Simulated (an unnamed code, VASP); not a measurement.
# ZnS (Wurtzite-2H): VASP beside the unnamed code

Aim: how closely do two programs agree when they are given the same cell, functional and k mesh? The cell is taken from a series of runs on this material, whose earlier steps may have relaxed, scaled, displaced or heated it; both programs get it as it stands.

Calculated with the unnamed code; plane waves, with VASP 6.6.1 beside it; r2SCAN.

## (1) Set-up

Symmetry: P6_3mc, No. 186, hexagonal system. Conventional cell: a = 3.787 Å, b = 3.787 Å, c = 6.218 Å, α = 90.00°, β = 90.00°, γ = 120.00°. Nearest to Zn lie 4 S at 2.32 to 2.33 Å. Nearest to S lie 4 Zn at 2.32 to 2.33 Å. Farther neighbours and most contacts between anions are not listed.

## (2) the unnamed code: zone-centre phonons, r2SCAN

The unnamed code runs on its PAW soft_1 files.

Second derivatives magnify differences that forces hide, and they need a tight electronic threshold.

input.yaml reads:

```yaml
crystal:
  lattice:
    - [3.7872631377, 0.0, 0.0]
    - [-1.8936315688, 3.2798660881, 0.0]
    - [0.0, 0.0, 6.2175661265]
  atoms:
    - { symbol: Zn, position: [0.3333333333, 0.6666666667, 0.0004718976] }
    - { symbol: Zn, position: [0.6666666667, 0.3333333333, 0.5004718976] }
    - { symbol: S, position: [0.3333333333, 0.6666666667, 0.3745281024] }
    - { symbol: S, position: [0.6666666667, 0.3333333333, 0.8745281024] }
kpoints:
  mp_grid: { grid: [9, 9, 4] }
hamiltonian:
  xc: r2scan
  pseudopotentials: { kind: paw, paw: { folder: soft_1 } }
scf:
  occupations: { method: fixed }
output:
  eigenvalues: true
phonons:
  method: dfpt
  dielectric: true
  rigid_motions: translations
```

Run with:

```bash
> dft run input.yaml --threads 4 --pin off --max-ram 8192MiB --backend cpu --events-out ev --progress --plain --runs-dir out
```

Numbers of over 12 decimals in the logs are rounded to 6 here.

The program printed:

```text
Engine: dft, aarch64-unknown-linux-gnu
Pseudopotentials: kind: paw
Pseudopotential: Zn, paw, valence charge 12, recommended cutoff 500 eV (meta_gga), soft_1/Zn.paw
Pseudopotential: S, paw, valence charge 6, recommended cutoff 500 eV (meta_gga), soft_1/S.paw
Functional definition: r2SCAN
  parameter k0 = 0.174
  parameter k1 = 0.065
  parameter a1 = 4.9479
  exchange = r2scan_x(k0 = k0, k1 = k1, a1 = a1)
  correlation = r2scan_c
Crystal: 4 atoms, lattice volume = 77.233 Å³
Basis set: ecut = 500 eV, 1967 PW (Γ), exchange–correlation on 150×150×240 points (125 copies of the dense FFT grid, shifted against one another)
Bands: 22, of which v1, the nominal top of the filled ones, is band 18 counted from 1 (17 counted from 0)
Symmetry: 12 space group operations
k-points: 95 of 324 (irreducible under 2 space group operations, time reversal used)
Non-local potential: Zn, projectors of the file, l = 0: 2, l = 1: 2, l = 2: 3, l = 3: 1
Non-local potential: S, projectors of the file, l = 0: 2, l = 1: 2, l = 2: 1
PAW form: soft (Blöchl's): semilocal exchange-correlation on the pseudo side does not see the compensation charge
PAW frozen core: Zn, regenerated for the run's functional (the file was generated under x = pbe(κ = 0.804, μ = 0.219515), c = pbe(β = 0.066725))
PAW frozen core: S, regenerated for the run's functional (the file was generated under x = pbe(κ = 0.804, μ = 0.219515), c = pbe(β = 0.066725))
PAW one-centre angular grid: Zn, 590 points (default); XC on 160 Gauss nodes
PAW one-centre angular grid: S, 302 points (default); XC on 160 Gauss nodes
Initial density: superposition of atomic densities (chi_scale 0.1, normalization cell, long waves kept (reshape's long-wave potential 0.00 eV rms))
Initial wavefunctions: pseudopotential atomic-orbital guess
Functional: x = r2scan, c = r2scan; τ floored in thin density (d = 2e-4 eV/Å³)
SCF iter   1: F=—  HF=-8466.989456 eV  |F-HF|=—  |Δ(HF+E_count)|=         —  Δρ=5.35e-2  dr2=1.17e0  dr2_τ=2.94e-2  ethr=3.10e-3  ⟨swp⟩=5.0  Hψ=10367  notcnv=0  defer=175
preconditioner: auto → Resta (q_TF=auto, 2.402 Å⁻¹)  ε∞=5.6  [insulator: Δε(μ)=2.926 eV  Ē_g=11.853 eV  n_scr=22 (ndim 8)  ℏωp=25.4 eV  f_vac=0.005  ε∞_Penn≈5.6]
SCF iter   2: F=—  HF=-8466.879347 eV  |F-HF|=—  |Δ(HF+E_count)|=   1.10e-1  Δρ=1.84e-2  dr2=2.05e-1  dr2_τ=2.98e-3  ethr=3.10e-3  ⟨swp⟩=2.0  Hψ=4605  notcnv=0  defer=146
SCF iter   3: F=—  HF=-8466.890096 eV  |F-HF|=—  |Δ(HF+E_count)|=   1.07e-2  Δρ=1.30e-2  dr2=8.62e-2  dr2_τ=8.60e-4  ethr=5.70e-4  ⟨swp⟩=2.0  Hψ=4139  notcnv=0  defer=188
SCF iter   4: F=—  HF=-8466.888385 eV  |F-HF|=—  |Δ(HF+E_count)|=   1.71e-3  Δρ=3.56e-3  dr2=6.20e-3  dr2_τ=7.07e-5  ethr=2.39e-4  ⟨swp⟩=2.0  Hψ=4228  notcnv=0  defer=188
SCF iter   5: F=—  HF=-8466.889777 eV  |F-HF|=—  |Δ(HF+E_count)|=   1.39e-3  Δρ=8.55e-4  dr2=3.24e-4  dr2_τ=2.57e-5  ethr=1.72e-5  ⟨swp⟩=2.5  Hψ=4122  notcnv=0  defer=188
SCF iter   6: F=—  HF=-8466.889868 eV  |F-HF|=—  |Δ(HF+E_count)|=   9.18e-5  Δρ=3.63e-4  dr2=7.11e-5  dr2_τ=6.76e-7  ethr=9.00e-7  ⟨swp⟩=2.3  Hψ=3454  notcnv=0  defer=188
SCF iter   7: F=—  HF=-8466.889890 eV  |F-HF|=—  |Δ(HF+E_count)|=   2.13e-5  Δρ=8.34e-5  dr2=2.61e-6  dr2_τ=2.93e-8  ethr=1.97e-7  ⟨swp⟩=3.0  Hψ=4343  notcnv=0  defer=94
SCF iter   8: F=—  HF=-8466.889893 eV  |F-HF|=—  |Δ(HF+E_count)|=   3.25e-6  Δρ=2.05e-5  dr2=1.81e-7  dr2_τ=2.31e-9  ethr=7.25e-9  ⟨swp⟩=2.6  Hψ=3899  notcnv=0  defer=1
SCF iter   9: F=—  HF=-8466.889893 eV  |F-HF|=—  |Δ(HF+E_count)|=   4.90e-8  Δρ=2.09e-6  dr2=3.31e-9  dr2_τ=4.98e-11  ethr=5.02e-10  ⟨swp⟩=3.0  Hψ=3954  notcnv=0  defer=1
SCF iter  10: F=—  HF=-8466.889893 eV  |F-HF|=—  |Δ(HF+E_count)|=  7.00e-10  Δρ=6.04e-7  dr2=2.21e-10  dr2_τ=8.04e-12  ethr=9.19e-12  ⟨swp⟩=2.1  Hψ=3670  notcnv=0  defer=1
SCF iter  11: F=-8466.889893 eV  HF=-8466.889893 eV  |F-HF|=1.82e-12  |Δ(HF+E_count)|=  8.91e-11  Δρ=7.37e-8  dr2=3.88e-12  dr2_τ=1.15e-13  ethr=1.00e-12  ⟨swp⟩=9.5  Hψ=15518  notcnv=0
SCF 1 converged in 11 iterations: F = -8466.889893 eV  dr2 = 3.88e-12
  greatest PAW one-centre occupation: 0.983 electrons in one spin orbital (limit 2), on the Zn atom at site 1 (counted from 0), in its partial waves of l = 2
NSCF: frozen V_eff on 4 k-points
DFPT response loops at Γ: preconditioner auto → Resta (q_TF=auto, 2.402 Å⁻¹)  ε∞=4.6 (no band partly filled); β = 1.00, the filter's whole step (`scf.mixing.beta` (0.50) is not read by the response loops at its default; to damp them type it under 1.00, their step now; it binds the ground state too); Broyden in place of MSR1
── the response to a field inside a basis, on 10×10×4 k-points: an SCF that follows is theirs, and a resumed run solves both again ──
Bands: 19, of which v1, the nominal top of the filled ones, is band 18 counted from 1 (17 counted from 0)
k-points: 60 of 400 (irreducible under 4 space group operations, time reversal used)
Initial density: handed on by an earlier stage of this run
Initial wavefunctions: pseudopotential atomic-orbital guess (no wavefunctions were taken with the density)
Eigensolver: Dense (60 Hₖ)
SCF iter   1: F=—  HF=-8466.880438 eV  |F-HF|=—  |Δ(HF+E_count)|=         —  Δρ=1.57e-4  dr2=5.05e-6  dr2_τ=1.77e-6  ethr=1.00e-1
preconditioner: auto → Resta (q_TF=auto, 2.402 Å⁻¹)  ε∞=7.1  [insulator: Δε(μ)=3.334 eV  Ē_g=10.233 eV  n_scr=22 (ndim 8)  ℏωp=25.4 eV  f_vac=0.033  ε∞_Penn≈7.1]
SCF iter   2: F=—  HF=-8466.880442 eV  |F-HF|=—  |Δ(HF+E_count)|=   4.29e-6  Δρ=1.40e-4  dr2=5.92e-6  dr2_τ=4.99e-7  ethr=1.40e-8
SCF iter   3: F=—  HF=-8466.880444 eV  |F-HF|=—  |Δ(HF+E_count)|=   1.97e-6  Δρ=4.90e-5  dr2=7.74e-7  dr2_τ=3.66e-8  ethr=1.40e-8
SCF iter   4: F=-8466.880444 eV  HF=-8466.880444 eV  |F-HF|=4.11e-8  |Δ(HF+E_count)|=   7.25e-7  Δρ=6.45e-6  dr2=2.07e-8  dr2_τ=5.81e-10  ethr=2.15e-9
SCF 1 converged in 4 iterations: F = -8466.880444 eV  dr2 = 2.07e-8
DFPT response loops at Γ: preconditioner auto → Resta (q_TF=auto, 2.402 Å⁻¹)  ε∞=4.2 (no band partly filled); β = 1.00, the filter's whole step (`scf.mixing.beta` (0.50) is not read by the response loops at its default; to damp them type it under 1.00, their step now; it binds the ground state too); Broyden in place of MSR1
WARN: field response: ε∞ stands inside a basis, on 10×10×4 points; the force constants stand on the 9×9×4 k-mesh, whose period is 11.31 times the interband length at k = (0.0000, 0.0000, 0.0000), direct gap 2.842 eV, under 14: take them and everything formed from them as unconverged, and compare with a denser kpoints.mp_grid
SCF converged after 11 iterations
Free energy (F): -8466.889893 eV
Harris-Foulkes:  -8466.889893 eV  (|F-HF|=1.82e-12)
Internal energy: -8466.889893 eV  (E = F + TS)
E sigma→0 (E₀):  -8466.889893 eV
Fermi energy:    5.795374 eV
--- Per-component energies (eV) ---
  E_band       = 1.673393
  E_kinetic    = 504.644189
  E_local      = -4527.474964  (includes V_loc(G=0)·N_el)
  E_nonlocal   = 1721.484856
  E_hartree    = 1731.830321
  E_xc         = -308.261210
  E_vxc        = -281.459737  (∫ρ·V_xc dr)
  E_paw        = -5066.705264  (= ΣΔE_a)
  E_vpaw       = -892.831134  (= ΣTr[D̂ρ^β])
  E_aug_tail   = 0.000148  (compensation charges beyond the density's cutoff)
  E_vtau       = 13.649427  (kinetic-family band-sum trace: ∫τ·v_τ [+ j·A + Jᵃ·Aᵃ] dr)
  E_ewald      = -2521.823202
  E_core_change = -0.584767  (= ΣΔE_core)
  E_smearing   = -0.000000  (= −TS)
  E_closure    = -0.000000  (closes the sum)
  Σ components = -8466.889893   (vs F -8466.889893, Δ=0.00e0)
--- Band table (eV; the first three rows and the last of 95) ---
  k-point 0: bands = [... 14 lower, 4.8518, 5.7044, 5.7954, 5.7954, 8.6370, 9.4316, 12.5517, 12.5517]
  k-point 1: bands = [... 14 lower, 4.9801, 4.9801, 5.6459, 5.6459, 9.5095, 9.5937, 12.5122, 12.6434]
  k-point 2: bands = [... 14 lower, 5.3025, 5.3025, 5.3025, 5.3025, 9.9358, 9.9358, 13.0099, 13.0099]
  k-point 94: bands = [... 14 lower, 3.4413, 3.4413, 4.1864, 4.1864, 10.7648, 10.7648, 12.5167, 12.5167]
--- Phonons (Γ-DFPT): 4 representative perturbations + reference, on 95 of 324 k-points (Σ response iterations 29) ---
  k mesh reduced under 2 symmetry operations, with k and −k counted as one. Each operation leaves every solved perturbation unchanged. A smaller set is not considered because the functional reads the kinetic-energy density
  ASR residual: 7.935e-4 → 0.000e0 eV/Å²; symmetrization residual: 1.430e-5 eV/Å²
  ASR residual per site (eV/Å²): 5.63e-5 5.63e-5 7.93e-4 7.93e-4
  Γ frequencies (cm⁻¹): 0.00 0.00 0.00 70.40 70.40 197.44 276.35 280.41 280.41 287.88 287.88 345.51
  ε∞ (high-frequency dielectric tensor):
        5.336242    -0.000000    -0.000000
       -0.000000     5.336242     0.000000
        0.000000     0.000000     5.446349
  ε⁰ (static dielectric tensor: ions relaxed, cell fixed):
        8.106395    -0.000000     0.000000
       -0.000000     8.106395    -0.000000
        0.000000    -0.000000     8.585400
  ε⁰ − ε∞ (ionic part):
        2.770153    -0.000000     0.000000
       -0.000000     2.770153    -0.000000
        0.000000    -0.000000     3.139051
  softest optical mode at Γ: 70.40 cm⁻¹; the repairs (sum rule, projections) moved no ω² at Γ by more than (2.86 cm⁻¹)²
  Born effective charges Z* (e; rows j = field, columns β = displacement):
    site 0:
         1.91760   -0.00000    0.00000
        -0.00000    1.91760   -0.00000
        -0.00000   -0.00000    2.01172
    site 1:
         1.91760   -0.00000    0.00000
        -0.00000    1.91760    0.00000
         0.00000    0.00000    2.01172
    site 2:
        -1.91760    0.00000   -0.00000
         0.00000   -1.91760    0.00000
         0.00000   -0.00000   -2.01172
    site 3:
        -1.91760    0.00000   -0.00000
         0.00000   -1.91760    0.00000
        -0.00000    0.00000   -2.01172
  Z* charge neutrality: 1.354e-3 e pre-enforcement
  solved inside a basis spanned on kpoints, on 10×10×4 k-points, its susceptibility summed on 14×14×8: ε∞ is read to err by 1.6e-2, Z* by 1.4e-2 e (field_mesh: kpoints solves on kpoints); Z* is corrected for what the basis lacks
  optical modes at Γ without the LO–TO term, one row a degenerate level:
      ω (cm⁻¹)  modes    IR ((D/Å)²/amu)
         70.40      2             0.0000
        197.44      1             0.0000
        276.35      1             8.6807
[...]
optical modes at Γ + LO–TO along q̂ = [1.0000, 0.0000, 0.0000]:
      ω (cm⁻¹)  modes    IR ((D/Å)²/amu)
[...]
optical modes at Γ + LO–TO along q̂ = [0.0000, 1.0000, 0.0000]:
      ω (cm⁻¹)  modes    IR ((D/Å)²/amu)
[...]
345.51      1             0.0000
        345.61      1             7.8874
  optical modes at Γ + LO–TO along q̂ = [0.0000, 0.0000, 1.0000]:
      ω (cm⁻¹)  modes    IR ((D/Å)²/amu)
         70.40      2             0.0000
        197.44      1             0.0000
        280.41      2            15.7749
        287.88      2             0.0000
        345.51      1             0.0000
        346.96      1             8.6807
```

Run time: 2.8 min. Hardware: 4 threads of Arm Neoverse V2, shared host; peak memory 2.2 GiB.

The column dr2 measures how far the density is from self-consistency, as an energy; F and HF (Harris–Foulkes) agree once it is small.

[end of part 1 of 2]

[Lines on the potential files, build, host, timing and source positions are cut from VASP's logs without a mark.]

[Logs are printed without paths, hosts, clocks, repeated set-up lines and the standing remarks that a program may print on its own settings, such as how far it seeks lower states.]

[Hosts, paths, dates, database ids (printed as entryN), source tags and the programs' standing remarks are cut or masked in the printed files.]

[VASP runs that did not converge can be left out without a line of their own.]
